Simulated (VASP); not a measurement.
# G0W0 gap of CaF2 (Fluorite) against strain, part 3 of 4

How does the quasiparticle gap of CaF2 (Fluorite) follow strain, and does the starting functional get the slope right? The cell is of the fluorite type, one of the forms listed for this formula. The start is a cell from a database of measured crystal structures.

VASP 6.6.1, plane waves and PAW; the level of theory is named at each step.

So far, quasiparticle gap on the mesh (eV): step 5 (G0W0) 10.4. Also gap on the k-mesh (eV): step 4 (empty bands) 7.30; step 6 (ground state of a strained cell, scale 0.94) 7.67.

## Step 7: Empty bands, scale 0.94

Level of this step: PBE; plane waves and PAW (Ca_sv_GW, F_GW) (VASP).

The empty bands are made again, for the run that follows.

INCAR

```
SYSTEM = CaF2
PREC = Accurate
ENCUT = 520
ISMEAR = 0
SIGMA = 0.01
LREAL = .FALSE.
GGA = PE
NBANDS = 176
ALGO = Exact
NELM = 1
LWAVE = .TRUE.
LCHARG = .FALSE.
LOPTICS = .TRUE.
NEDOS = 1000
CSHIFT = 0.1
```

POSCAR

```
CaF2
1.0
    0.0000000000      2.6752496629      2.6752496629
    2.6752496629      0.0000000000      2.6752496629
    2.6752496629      2.6752496629      0.0000000000
Ca F
1 2
Direct
    0.0000000000      0.0000000000      0.0000000000
    0.7500000000      0.7500000000      0.7500000000
    0.2500000000      0.2500000000      0.2500000000
```

KPOINTS

```
Automatic mesh
0
Gamma
6 6 6
0 0 0
```

PAW data sets: Ca_sv_GW and F_GW (PBE family, release 64).

Launch:

```console
$ mpirun -np 8 vasp_std
```

The program printed:

```text
[... set-up lines as in an earlier step ...]
 entering main loop
       N       E                     dE             d eps       ncg     rms          rms(c)
DIA:   1    -0.222283464248E+02   -0.22228E+02    0.00000E+00     0   0.000E+00
   1 F= -.22228346E+02 E0= -.22228346E+02  d E =-.185793E-86
 writing wavefunctions
 optical routines
 imaginary and real dielectric function
 recalculating local potential from charge density
 direction            1
 direction            2
 direction            3
```

Wall time 5.2 s (8 MPI ranks of Intel Xeon 6975P-C (Granite Rapids), shared host); peak memory 1.3 GiB.

OUTCAR, selected parts (step 7):

```text
  Total        1.1400263      1.1400263      1.1400263      0.0000000      0.0000000      0.0000000
  in kB       47.6982553     47.6982553     47.6982553      0.0000000      0.0000000      0.0000000
  external PRESSURE =      47.6982553 kB  Pullay stress =       0.0000000 kB

 POSITION                                       TOTAL-FORCE (eV/Angst)
 -----------------------------------------------------------------------------------
      0.00000      0.00000      0.00000         0.000000      0.000000      0.000000
      4.01287      4.01287      4.01287         0.000000     -0.000000     -0.000000
      1.33762      1.33762      1.33762        -0.000000     -0.000000     -0.000000
 -----------------------------------------------------------------------------------
    total drift:                                0.000000      0.000000      0.000000

  FREE ENERGIE OF THE ION-ELECTRON SYSTEM (eV)
  ---------------------------------------------------
  free  energy   TOTEN  =       -22.2283464248 eV

  energy  without entropy=      -22.2283464248  energy(sigma->0) =      -22.22834642

[... 2 parts as in an earlier step ...]

[... 1 further part left out ...]
[key lines of the parts left out:]
E-fermi :   1.5983
```

## Step 8: G0W0, scale 0.94

This step: G0W0 on PBE; plane waves and PAW (Ca_sv_GW, F_GW) (VASP 6.6.1).

G0W0 on the strained cell, with unchanged settings.

INCAR

```
SYSTEM = CaF2
PREC = Accurate
ENCUT = 520
ISMEAR = 0
SIGMA = 0.01
LREAL = .FALSE.
GGA = PE
NBANDS = 176
ALGO = EVGW0
NELMGW = 1
ENCUTGW = 150
NOMEGA = 48
PRECFOCK = Fast
NBANDSGW = 24
LWAVE = .FALSE.
LCHARG = .FALSE.
```

POSCAR is that of step 7.

KPOINTS is that of step 7.

Launch:

```console
$ mpirun -np 8 vasp_std
```

The program printed:

```text
[banner, memory and clock lines left out]
running    8 mpi-ranks, on    1 nodes
[...]
[... a notice as in an earlier step ...]

 [... a notice as in an earlier step ...]

 LDA part: xc-table for (Slater+PW92), standard interpolation
 found WAVECAR, reading the header
 POSCAR, INCAR and KPOINTS ok, starting setup
[...]
reading WAVECAR
 the WAVECAR file was read successfully
 initial charge from wavefunction
 available memory per node:     37.52 GB, setting MAXMEM to     38418

 The Fermi energy was updated, please check that it is located mid-gap
 values below the HOMO (VB) or above the LUMO (CB) will cause erroneous energies
 E-fermi :   5.2977

 calculate exact exchange contribution
 the WAVEDER file was read successfully
energies w=
    0.000    0.000    1.247    0.000    2.488    0.000    3.720    0.000
    4.938    0.000    6.139    0.000    7.320    0.000    8.480    0.000
    9.619    0.000   10.736    0.000   11.834    0.000   12.914    0.000
[...]
total number of BLAS operations       4226.76 Gflops
NQ=  12   -0.3333    0.3333    0.0000,
|.........|.........|.........|.........|.........|.........|.........|.........
 performed      22937000 updates of chi_q(r,r)
 total number of BLAS operations       4664.18 Gflops
NQ=  13    0.5000    0.5000    0.0000,
|.........|.........|.........|.........|.........|.........|.........|.........
 performed      24175000 updates of chi_q(r,r)
 total number of BLAS operations       4887.16 Gflops
NQ=  14    0.5000    0.3333    0.1667,
|.........|.........|.........|.........|.........|.........|.........|.........
 performed      26664000 updates of chi_q(r,r)
 total number of BLAS operations       5371.75 Gflops
NQ=  15   -0.3333    0.3333    0.1667,
|.........|.........|.........|.........|.........|.........|.........|.........
 performed      28933000 updates of chi_q(r,r)
 total number of BLAS operations       5848.23 Gflops
NQ=  16   -0.3333    0.5000    0.1667,
|.........|.........|.........|.........|.........|.........|.........|.........
 performed      30965000 updates of chi_q(r,r)
 total number of BLAS operations       6275.04 Gflops
 resolving degeneracies of screened two electron integrals

 calculate QP shifts <psi_nk| G(iteration)W_0 |psi_nk>: iteration 1
 entering main loop
```

It took 88 s on 8 MPI ranks; peak memory 2.5 GiB.

OUTCAR, selected parts (step 8):

```text
 QP shifts <psi_nk| G(iteration)W_0 |psi_nk>: iteration 1
 for sc-GW calculations column KS-energies equals QP-energies in previous step
 and V_xc(KS)=  KS-energies - (<T + V_ion + V_H > + <T+V_H+V_ion>^1  + <V_x>^1)
 k-point   1 :       0.0000    0.0000    0.0000
  band No.  KS-energies  QP-energies   sigma(KS)   V_xc(KS)     V^pw_x(r,r')   Z            occupation Imag(sigma)
    ...
      9      -0.8399      -3.2535     -23.1980     -20.1047     -28.0677       0.7803       2.0000       0.2044
     10       1.1976      -0.9912     -25.4533     -22.6886     -30.4056       0.7917       2.0000       0.1653
     11       1.1976      -0.9912     -25.4533     -22.6886     -30.4056       0.7917       2.0000       0.1653
     12       1.1976      -0.9912     -25.4533     -22.6886     -30.4056       0.7917       2.0000       0.1653
     13       9.1351      10.0896      -8.3823      -9.4678      -5.1128       0.8793       0.0000      -0.0882
     14      10.8728      13.9301     -10.9130     -14.5071      -6.8284       0.8506       0.0000      -0.1267
     15      10.8728      13.9301     -10.9130     -14.5071      -6.8284       0.8506       0.0000      -0.1267
     16      13.1911      16.7900     -14.2783     -18.7303     -10.2058       0.8083       0.0000      -0.1772
    ...

[... 2 parts as in an earlier step ...]

[... 1 further part left out ...]
[key lines of the parts left out:]
E-fermi :   5.2977
```

The gap is now 10.758 eV, +354 meV against the unstrained cell.

## Step 9: Ground state of a strained cell, scale 0.97

This step: PBE; plane waves and PAW (Ca_sv_GW, F_GW) (VASP 6.6.1).

The volume is scaled by 0.97, at the same cutoff, mesh and band count, and the chain is run again.

INCAR

```
SYSTEM = CaF2
PREC = Accurate
ENCUT = 520
EDIFF = 1E-08
NELM = 100
ISMEAR = 0
SIGMA = 0.01
LREAL = .FALSE.
ALGO = Normal
GGA = PE
NBANDS = 18
LORBIT = 11
LWAVE = .TRUE.
LCHARG = .FALSE.
KPAR = 8
```

POSCAR

```
CaF2
1.0
    0.0000000000      2.7034122552      2.7034122552
    2.7034122552      0.0000000000      2.7034122552
    2.7034122552      2.7034122552      0.0000000000
Ca F
1 2
Direct
    0.0000000000      0.0000000000      0.0000000000
    0.7500000000      0.7500000000      0.7500000000
    0.2500000000      0.2500000000      0.2500000000
```

KPOINTS is that of step 8.

Launch:

```console
$ mpirun -np 8 vasp_std
```

The program printed:

```text
[... set-up lines as in an earlier step ...]
 entering main loop
       N       E                     dE             d eps       ncg     rms          rms(c)
DAV:   1     0.323893757672E+03    0.32389E+03   -0.12743E+04   576   0.137E+03
DAV:   2    -0.244349595673E+01   -0.32634E+03   -0.31645E+03   880   0.499E+02
DAV:   3    -0.251844245556E+02   -0.22741E+02   -0.22534E+02   852   0.155E+02
DAV:   4    -0.254852269635E+02   -0.30080E+00   -0.30028E+00   926   0.195E+01
[...]
DAV:  13    -0.222793031530E+02   -0.16080E-05   -0.29182E-06   804   0.152E-02    0.228E-03
DAV:  14    -0.222793031881E+02   -0.35058E-07   -0.35599E-07   730   0.608E-03    0.140E-03
DAV:  15    -0.222793031971E+02   -0.90240E-08   -0.91460E-09   660   0.911E-04
   1 F= -.22279303E+02 E0= -.22279303E+02  d E =-.683152E-52
 writing wavefunctions
```

Elapsed: 2.2 s, on 8 MPI ranks; peak memory 1.2 GiB.

From OUTCAR (step 9):

```text
  Total        0.3918462      0.3918462      0.3918462     -0.0000000      0.0000000      0.0000000
  in kB       15.8876415     15.8876415     15.8876415     -0.0000000      0.0000000      0.0000000
  external PRESSURE =      15.8876415 kB  Pullay stress =       0.0000000 kB

 POSITION                                       TOTAL-FORCE (eV/Angst)
 -----------------------------------------------------------------------------------
      0.00000      0.00000      0.00000         0.000000     -0.000000      0.000000
      4.05512      4.05512      4.05512         0.000000      0.000000      0.000000
      1.35171      1.35171      1.35171        -0.000000     -0.000000     -0.000000
 -----------------------------------------------------------------------------------
    total drift:                                0.000000      0.000000      0.000000

  FREE ENERGIE OF THE ION-ELECTRON SYSTEM (eV)
  ---------------------------------------------------
  free  energy   TOTEN  =       -22.2793031971 eV

  energy  without entropy=      -22.2793031971  energy(sigma->0) =      -22.27930320

[... 1 part as in an earlier step ...]

[... 2 further parts left out ...]
[key lines of the parts left out:]
E-fermi :   1.3242
```

The run ends at a pressure of 1.59 GPa.

## Step 10: Empty bands, scale 0.97

The empty bands are made again, for the run that follows.

INCAR

```
SYSTEM = CaF2
PREC = Accurate
ENCUT = 520
ISMEAR = 0
SIGMA = 0.01
LREAL = .FALSE.
GGA = PE
NBANDS = 176
ALGO = Exact
NELM = 1
LWAVE = .TRUE.
LCHARG = .FALSE.
LOPTICS = .TRUE.
NEDOS = 1000
CSHIFT = 0.1
```

POSCAR is that of step 9.

KPOINTS is that of step 9.

Launch:

```console
$ mpirun -np 8 vasp_std
```

The program printed:

```text
[... set-up lines as in an earlier step ...]
 entering main loop
       N       E                     dE             d eps       ncg     rms          rms(c)
DIA:   1    -0.222793031933E+02   -0.22279E+02    0.00000E+00     0   0.000E+00
   1 F= -.22279303E+02 E0= -.22279303E+02  d E =-.298999E-45
 writing wavefunctions
 optical routines
 imaginary and real dielectric function
 recalculating local potential from charge density
 direction            1
 direction            2
 direction            3
```

Elapsed: 5.6 s, on 8 MPI ranks; peak memory 1.4 GiB.

From OUTCAR (step 10):

```text
  Total        0.3913834      0.3913834      0.3913834      0.0000000      0.0000000     -0.0000000
  in kB       15.8688737     15.8688737     15.8688737      0.0000000      0.0000000     -0.0000000
  external PRESSURE =      15.8688737 kB  Pullay stress =       0.0000000 kB

 POSITION                                       TOTAL-FORCE (eV/Angst)
 -----------------------------------------------------------------------------------
      0.00000      0.00000      0.00000         0.000000     -0.000000     -0.000000
      4.05512      4.05512      4.05512         0.000000      0.000000     -0.000000
      1.35171      1.35171      1.35171        -0.000000     -0.000000      0.000000
 -----------------------------------------------------------------------------------
    total drift:                                0.000000      0.000000      0.000000

  FREE ENERGIE OF THE ION-ELECTRON SYSTEM (eV)
  ---------------------------------------------------
  free  energy   TOTEN  =       -22.2793031933 eV

  energy  without entropy=      -22.2793031933  energy(sigma->0) =      -22.27930319

[... 2 parts as in an earlier step ...]

[... 1 further part left out ...]
[key lines of the parts left out:]
E-fermi :   1.3167
```

## Step 11: G0W0, scale 0.97

This step: G0W0 on PBE; plane waves and PAW (Ca_sv_GW, F_GW) (VASP 6.6.1).

INCAR

```
SYSTEM = CaF2
PREC = Accurate
ENCUT = 520
ISMEAR = 0
SIGMA = 0.01
LREAL = .FALSE.
GGA = PE
NBANDS = 176
ALGO = EVGW0
NELMGW = 1
ENCUTGW = 150
NOMEGA = 48
PRECFOCK = Fast
NBANDSGW = 24
LWAVE = .FALSE.
LCHARG = .FALSE.
```

POSCAR is that of step 10.

KPOINTS is that of step 10.

Launch:

```console
$ mpirun -np 8 vasp_std
```

The program printed:

```text
[banner, memory and clock lines left out]
running    8 mpi-ranks, on    1 nodes
[...]
[... a notice as in an earlier step ...]

 [... a notice as in an earlier step ...]

 LDA part: xc-table for (Slater+PW92), standard interpolation
 found WAVECAR, reading the header
 POSCAR, INCAR and KPOINTS ok, starting setup
[...]
reading WAVECAR
 the WAVECAR file was read successfully
 initial charge from wavefunction
 available memory per node:     37.73 GB, setting MAXMEM to     38636

 The Fermi energy was updated, please check that it is located mid-gap
 values below the HOMO (VB) or above the LUMO (CB) will cause erroneous energies
 E-fermi :   4.9584

 calculate exact exchange contribution
 the WAVEDER file was read successfully
energies w=
    0.000    0.000    1.251    0.000    2.497    0.000    3.733    0.000
    4.955    0.000    6.160    0.000    7.345    0.000    8.509    0.000
    9.651    0.000   10.773    0.000   11.875    0.000   12.959    0.000
[...]
total number of BLAS operations       4503.89 Gflops
NQ=  12   -0.3333    0.3333    0.0000,
|.........|.........|.........|.........|.........|.........|.........|.........
 performed      22937000 updates of chi_q(r,r)
 total number of BLAS operations       4985.02 Gflops
NQ=  13    0.5000    0.5000    0.0000,
|.........|.........|.........|.........|.........|.........|.........|.........
 performed      24175000 updates of chi_q(r,r)
 total number of BLAS operations       5285.07 Gflops
NQ=  14    0.5000    0.3333    0.1667,
|.........|.........|.........|.........|.........|.........|.........|.........
 performed      26664000 updates of chi_q(r,r)
 total number of BLAS operations       5814.13 Gflops
NQ=  15   -0.3333    0.3333    0.1667,
|.........|.........|.........|.........|.........|.........|.........|.........
 performed      28933000 updates of chi_q(r,r)
 total number of BLAS operations       6326.55 Gflops
NQ=  16   -0.3333    0.5000    0.1667,
|.........|.........|.........|.........|.........|.........|.........|.........
 performed      30965000 updates of chi_q(r,r)
 total number of BLAS operations       6774.70 Gflops
 resolving degeneracies of screened two electron integrals

 calculate QP shifts <psi_nk| G(iteration)W_0 |psi_nk>: iteration 1
 entering main loop
```

The job ended after 89 s (8 MPI ranks; peak memory 2.5 GiB).

From OUTCAR (step 11):

```text
 QP shifts <psi_nk| G(iteration)W_0 |psi_nk>: iteration 1
 for sc-GW calculations column KS-energies equals QP-energies in previous step
 and V_xc(KS)=  KS-energies - (<T + V_ion + V_H > + <T+V_H+V_ion>^1  + <V_x>^1)
 k-point   1 :       0.0000    0.0000    0.0000
  band No.  KS-energies  QP-energies   sigma(KS)   V_xc(KS)     V^pw_x(r,r')   Z            occupation Imag(sigma)
    ...
      9      -0.9826      -3.3837     -23.1787     -20.0928     -28.0299       0.7781       2.0000       0.2049
     10       0.9587      -1.2293     -25.4007     -22.6316     -30.3434       0.7901       2.0000       0.1675
     11       0.9587      -1.2293     -25.4007     -22.6316     -30.3434       0.7901       2.0000       0.1675
     12       0.9587      -1.2293     -25.4007     -22.6316     -30.3434       0.7901       2.0000       0.1675
     13       8.6978       9.6591      -8.2516      -9.3455      -5.0321       0.8789       0.0000      -0.0885
     14      10.5100      13.5875     -10.8349     -14.4622      -6.7848       0.8484       0.0000      -0.1294
     15      10.5100      13.5875     -10.8349     -14.4622      -6.7848       0.8484       0.0000      -0.1294
     16      12.6898      16.2964     -14.1284     -18.5913     -10.1057       0.8081       0.0000      -0.1823
    ...

[... 2 parts as in an earlier step ...]

[... 1 further part left out ...]
[key lines of the parts left out:]
E-fermi :   4.9584
```

The gap is now 10.570 eV, +167 meV against the unstrained cell.

## Step 12: Ground state of a strained cell, scale 1.03

This step: PBE; plane waves and PAW (Ca_sv_GW, F_GW) (VASP 6.6.1).

The volume is scaled by 1.03, at the same cutoff, mesh and band count, and the chain is run again.

INCAR

```
SYSTEM = CaF2
PREC = Accurate
ENCUT = 520
EDIFF = 1E-08
NELM = 100
ISMEAR = 0
SIGMA = 0.01
LREAL = .FALSE.
ALGO = Normal
GGA = PE
NBANDS = 18
LORBIT = 11
LWAVE = .TRUE.
LCHARG = .FALSE.
KPAR = 8
```

POSCAR

```
CaF2
1.0
    0.0000000000      2.7580413626      2.7580413626
    2.7580413626      0.0000000000      2.7580413626
    2.7580413626      2.7580413626      0.0000000000
Ca F
1 2
Direct
    0.0000000000      0.0000000000      0.0000000000
    0.7500000000      0.7500000000      0.7500000000
    0.2500000000      0.2500000000      0.2500000000
```

KPOINTS is that of step 11.

Launch:

```console
$ mpirun -np 8 vasp_std
```

The program printed:

```text
[... set-up lines as in an earlier step ...]
 entering main loop
       N       E                     dE             d eps       ncg     rms          rms(c)
DAV:   1     0.321046845437E+03    0.32105E+03   -0.12253E+04   576   0.134E+03
DAV:   2     0.155298535752E+01   -0.31949E+03   -0.30899E+03   860   0.499E+02
DAV:   3    -0.251034519288E+02   -0.26656E+02   -0.26480E+02   848   0.165E+02
DAV:   4    -0.256013074382E+02   -0.49786E+00   -0.49667E+00   888   0.231E+01
[...]
DAV:  14    -0.223117911073E+02   -0.15928E-07   -0.39820E-07   688   0.655E-03    0.946E-04
DAV:  15    -0.223117911215E+02   -0.14210E-07   -0.12823E-08   740   0.101E-03    0.228E-04
DAV:  16    -0.223117911206E+02    0.88858E-09   -0.26424E-09   496   0.636E-04
   1 F= -.22311791E+02 E0= -.22311791E+02  d E =-.163813E-15
 writing wavefunctions
```

Elapsed: 2.6 s, on 8 MPI ranks; peak memory 1.4 GiB.

Parts of OUTCAR (step 12):

```text
  Total       -0.9036418     -0.9036418     -0.9036418     -0.0000000     -0.0000000      0.0000000
  in kB      -34.5044092    -34.5044092    -34.5044092     -0.0000000     -0.0000000      0.0000000
  external PRESSURE =     -34.5044092 kB  Pullay stress =       0.0000000 kB

 POSITION                                       TOTAL-FORCE (eV/Angst)
 -----------------------------------------------------------------------------------
      0.00000      0.00000      0.00000        -0.000000      0.000000     -0.000000
      4.13706      4.13706      4.13706        -0.000000     -0.000000     -0.000000
      1.37902      1.37902      1.37902         0.000000      0.000000      0.000000
 -----------------------------------------------------------------------------------
    total drift:                                0.000000     -0.000000      0.000000

  FREE ENERGIE OF THE ION-ELECTRON SYSTEM (eV)
  ---------------------------------------------------
  free  energy   TOTEN  =       -22.3117911206 eV

  energy  without entropy=      -22.3117911206  energy(sigma->0) =      -22.31179112

[... 1 part as in an earlier step ...]

[... 2 further parts left out ...]
[key lines of the parts left out:]
E-fermi :   0.8321
```

The run ends at a pressure of -3.45 GPa.

(Part 3 of 4 ends here.)

[Lines on the potential files, build, host, timing and source positions are cut from VASP's logs without a mark.]

[Logs are printed without paths, hosts, clocks, repeated set-up lines and the standing remarks that a program may print on its own settings, such as how far it seeks lower states.]

[Hosts, paths, dates, database ids (printed as entryN), source tags and the programs' standing remarks are cut or masked in the printed files.]

[Pressures printed for these runs are not shown converged in the cutoff: they can be off by several GPa and have the wrong sign.]

[In band tables of VASP the shares of atoms and orbitals are scaled to a sum of 1 inside the atoms' spheres.]
